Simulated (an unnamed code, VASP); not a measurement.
# AlRu: VASP beside the unnamed code, part 2 of 2

Wanted: the spread between two codes on one cell, functional and k mesh. The structure shown is the end of the unnamed-code relaxation below.

VASP 6.6.1 and the unnamed code.

So far. Step 3 (VASP: single point, PBEsol, pair 1): The run ends at a pressure of 9.87 GPa.

## Step 6: VASP: single point, PBEsol, pair 2

Level of this step: PBEsol; plane waves and PAW (Al, Ru_pv) (VASP).

The same cell, functional, mesh and smearing now go to VASP, with its own data sets.

INCAR reads:

```
SYSTEM = AlRu
PREC = Accurate
ENCUT = 500
EDIFF = 1E-06
NELM = 120
ISMEAR = 1
SIGMA = 0.2
LREAL = .FALSE.
ALGO = Normal
GGA = PS
NBANDS = 14
LASPH = .TRUE.
LORBIT = 11
LWAVE = .FALSE.
LCHARG = .FALSE.
ISIF = 2
GGA_COMPAT = .FALSE.
KPAR = 2
```

POSCAR reads:

```
AlRu
1.0
    2.9506426211      0.0341563023      0.0341563023
    0.0341563023      2.9506426211      0.0341563023
    0.0341563023      0.0341563023      2.9506426211
Al Ru
1 1
Direct
    0.0000000000      0.0000000000      0.0000000000
    0.5000000000      0.5000000000      0.5000000000
```

KPOINTS reads:

```
Automatic mesh
0
Gamma
16 16 16
0 0 0
```

PAW data sets: Al and Ru_pv (PBE family, release 64).

The run is started by

```sh
mpirun -np 2 vasp_std
```

Numbers of over 12 decimals in the logs are rounded to 6 here.

The log of the run:

```text
[banner, memory and clock lines left out]
running    2 mpi-ranks, on    1 nodes
[...]
[... a notice as in an earlier step ...]

 LDA part: xc-table for (Slater+PW92), standard interpolation
 POSCAR, INCAR and KPOINTS ok, starting setup
[...]
entering main loop
       N       E                     dE             d eps       ncg     rms          rms(c)
DAV:   1     0.112037724629E+03    0.11204E+03   -0.92178E+03 12044   0.110E+03
DAV:   2    -0.144470719408E+02   -0.12648E+03   -0.12089E+03 12978   0.317E+02
DAV:   3    -0.162716070559E+02   -0.18245E+01   -0.18137E+01 14436   0.404E+01
DAV:   4    -0.162865358535E+02   -0.14929E-01   -0.14926E-01 14732   0.367E+00
[...]
DAV:  10    -0.154864801542E+02    0.84894E-05   -0.32920E-05 14998   0.678E-02    0.175E-02
DAV:  11    -0.154864781214E+02    0.20328E-05   -0.50565E-06 14886   0.279E-02    0.871E-03
DAV:  12    -0.154864778860E+02    0.23535E-06   -0.15163E-07 10290   0.454E-03
   1 F= -.15486478E+02 E0= -.15486112E+02  d E =-.109739E-02
```

Parts of OUTCAR (step 6):

```text
  Total        1.0342789      1.0342789      1.0342789     -0.5076646     -0.5076646     -0.5076646
  in kB       64.5314869     64.5314869     64.5314869    -31.6745852    -31.6745852    -31.6745852
  external PRESSURE =      64.5314869 kB  Pullay stress =       0.0000000 kB

 POSITION                                       TOTAL-FORCE (eV/Angst)
 -----------------------------------------------------------------------------------
      0.00000      0.00000      0.00000         0.000000      0.000000      0.000000
      1.50948      1.50948      1.50948        -0.000000     -0.000000      0.000000
 -----------------------------------------------------------------------------------
    total drift:                                0.000000     -0.000000     -0.000000

  FREE ENERGIE OF THE ION-ELECTRON SYSTEM (eV)
  ---------------------------------------------------
  free  energy   TOTEN  =       -15.4864778860 eV

  energy  without entropy=      -15.4853804920  energy(sigma->0) =      -15.48611209

[... 1 part as in an earlier step ...]

[... 2 further parts left out ...]
[key lines of the parts left out:]
E-fermi :  11.2097
```

The run ends at a pressure of 6.45 GPa.

## Step 7: Side by side

What differs besides the data sets and the points named for the pairs above, as far as they apply: the data sets hold 19 valence electrons in the unnamed code (on its PAW soft_1 files) and 17 in VASP. Total energies have different zeros and are not compared.

Compared:

| quantity | unnamed code | VASP | difference |
| --- | --- | --- | --- |
| pressure (GPa) | 6.31 | 6.45 | -0.15 |

## Step 8: unnamed code: relaxation, PBEsol

This run makes the geometry at which the two programs are then compared. The cell compared in this pair holds 26.01 Å³, against 25.68 Å³ for the pair before.

The structure compared here is the end of the unnamed-code relaxation.

input.yaml reads:

```yaml
crystal:
  lattice:
    - [2.9561664048, 0.0099200215, 0.0099200215]
    - [0.0099200215, 2.9561664048, 0.0099200215]
    - [0.0099200215, 0.0099200215, 2.9561664048]
  atoms:
    - { symbol: Al, position: [0.0, 0.0, 0.0] }
    - { symbol: Ru, position: [0.5, 0.5, 0.5] }
  conventional_axes: [[1, -1, 0], [0, 1, -1], [1, 1, 1]]
kpoints:
  mp_grid: { grid: [16, 16, 16] }
hamiltonian:
  xc: pbesol
  pseudopotentials: { kind: paw, paw: { folder: soft_1 }, xc_functional: pbe }
scf:
  occupations: { method: methfessel_paxton, width: 0.2 }
output:
  forces: true
  stress: true
  eigenvalues: true
relax:
  adjacent_minimum: "off"
  f_tol: 0.001
  max_steps: 60
  cell: { stress_tol: 0.01, fix: [a, b, gamma] }
```

The run is started by

```sh
dft run input.yaml --threads 4 --pin off --max-ram 10240MiB --backend cpu --events-out ev --progress --plain --runs-dir out
```

The log of the run:

```text
[...]
Crystal: 2 atoms, lattice volume = 25.833 Å³
Basis set: ecut = 420 eV, 485 PW (Γ), exchange–correlation on 40×40×40 points (8 copies of the dense FFT grid, shifted against one another)
Bands: 14, of which v1, the nominal top of the filled ones, is band 10 counted from 1 (9 counted from 0)
Symmetry: 12 space group operations
[...]
k-points: 417 of 4096
[...]
k-point 416: bands = [... 6 lower, 11.6748, 18.1467, 18.1467, 19.2095, 20.4517, 20.7101, 20.7101, 25.1381]
--- Relaxed structure (4 steps of the walk, 4 accepted, 2 SCFs on fresh bases) ---
[...]
cell:  # Å, volume = 26.0090 Å³
    - [2.962931, 0.016684, 0.016684]
    - [0.016684, 2.962931, 0.016684]
    - [0.016684, 0.016684, 2.962931]
  atoms:
    - { symbol: Al, position: [0, 0, 0] }
    - { symbol: Ru, position: [0.500000, 0.500000, 0.500000] }
[key lines of the parts left out:]
SCF converged after 6 iterations
Free energy (F): -6342.342080 eV
Fermi energy:    16.463546 eV
P = ⅓ Tr σ = 3.0666 GPa (30.666 kbar)
```

Run time: 13 s. Hardware: 4 threads of Arm Neoverse V1, shared host; peak memory 0.45 GiB.

## Step 9: VASP: single point, PBEsol, pair 3

The same cell, functional, mesh and smearing now go to VASP, with its own data sets.

INCAR is that of step 6.

POSCAR reads:

```
AlRu
1.0
    2.9629308781      0.0166844948      0.0166844948
    0.0166844948      2.9629308781      0.0166844948
    0.0166844948      0.0166844948      2.9629308781
Al Ru
1 1
Direct
    0.0000000000      0.0000000000      0.0000000000
    0.5000000000      0.5000000000      0.5000000000
```

KPOINTS is that of step 6.

The run is started by

```sh
mpirun -np 2 vasp_std
```

The log of the run:

```text
[... set-up lines as in an earlier step ...]
 entering main loop
       N       E                     dE             d eps       ncg     rms          rms(c)
DAV:   1     0.110595547160E+03    0.11060E+03   -0.92035E+03 12076   0.110E+03
DAV:   2    -0.144423412447E+02   -0.12504E+03   -0.11949E+03 12858   0.314E+02
DAV:   3    -0.162950515556E+02   -0.18527E+01   -0.18402E+01 14226   0.404E+01
DAV:   4    -0.163101207182E+02   -0.15069E-01   -0.15067E-01 14832   0.368E+00
[...]
DAV:  10    -0.155098354206E+02    0.91717E-05   -0.34532E-05 14988   0.683E-02    0.179E-02
DAV:  11    -0.155098334564E+02    0.19641E-05   -0.46744E-06 14922   0.263E-02    0.715E-03
DAV:  12    -0.155098331215E+02    0.33494E-06   -0.93206E-08 10416   0.342E-03
   1 F= -.15509833E+02 E0= -.15509425E+02  d E =-.122539E-02
```

OUTCAR, selected parts (step 9):

```text
  Total        0.5188016      0.5188016      0.5188016     -0.2498490     -0.2498490     -0.2498490
  in kB       31.9586568     31.9586568     31.9586568    -15.3909304    -15.3909304    -15.3909304
  external PRESSURE =      31.9586568 kB  Pullay stress =       0.0000000 kB

 POSITION                                       TOTAL-FORCE (eV/Angst)
 -----------------------------------------------------------------------------------
      0.00000      0.00000      0.00000        -0.000000     -0.000000      0.000000
      1.49815      1.49815      1.49815         0.000000      0.000000      0.000000
 -----------------------------------------------------------------------------------
    total drift:                                0.000000     -0.000000     -0.000000

  FREE ENERGIE OF THE ION-ELECTRON SYSTEM (eV)
  ---------------------------------------------------
  free  energy   TOTEN  =       -15.5098331215 eV

  energy  without entropy=      -15.5086077326  energy(sigma->0) =      -15.50942466

[... 1 part as in an earlier step ...]

[... 2 further parts left out ...]
[key lines of the parts left out:]
E-fermi :  11.0257
```

The run ends at a pressure of 3.20 GPa.

## Step 10: Differences

What differs besides the data sets and the points named for the pairs above, as far as they apply: the data sets hold 19 valence electrons in the unnamed code (on its PAW soft_1 files) and 17 in VASP. Total energies have different zeros and are not compared.

Both answers:

| quantity | unnamed code | VASP | difference |
| --- | --- | --- | --- |
| pressure (GPa) | 3.07 | 3.20 | -0.13 |

## Step 11: What came out

```yaml
difference_in_pressure_single_point_pbesol_pair_1: -0.17 GPa
difference_in_pressure_single_point_pbesol_pair_2: -0.15 GPa
difference_in_pressure_single_point_pbesol_pair_3: -0.13 GPa
```

In words: The difference in pressure is -0.17 GPa (single point, PBEsol, pair 1), within the 1 GPa picked in this series as the mark of a large difference. The data sets hold unlike numbers of valence electrons (19 in the unnamed code and 17 in VASP), so part of the differences may come from the potentials. 5 further pairs of this series are not shown here. Such differences can come from data sets, numerical settings and the points named under the comparisons, not from the functional's error against experiment.

[Lines on the potential files, build, host, timing and source positions are cut from VASP's logs without a mark.]

[Logs are printed without paths, hosts, clocks, repeated set-up lines and the standing remarks that a program may print on its own settings, such as how far it seeks lower states.]

[Hosts, paths, dates, database ids (printed as entryN), source tags and the programs' standing remarks are cut or masked in the printed files.]

[VASP runs that did not converge can be left out without a line of their own.]
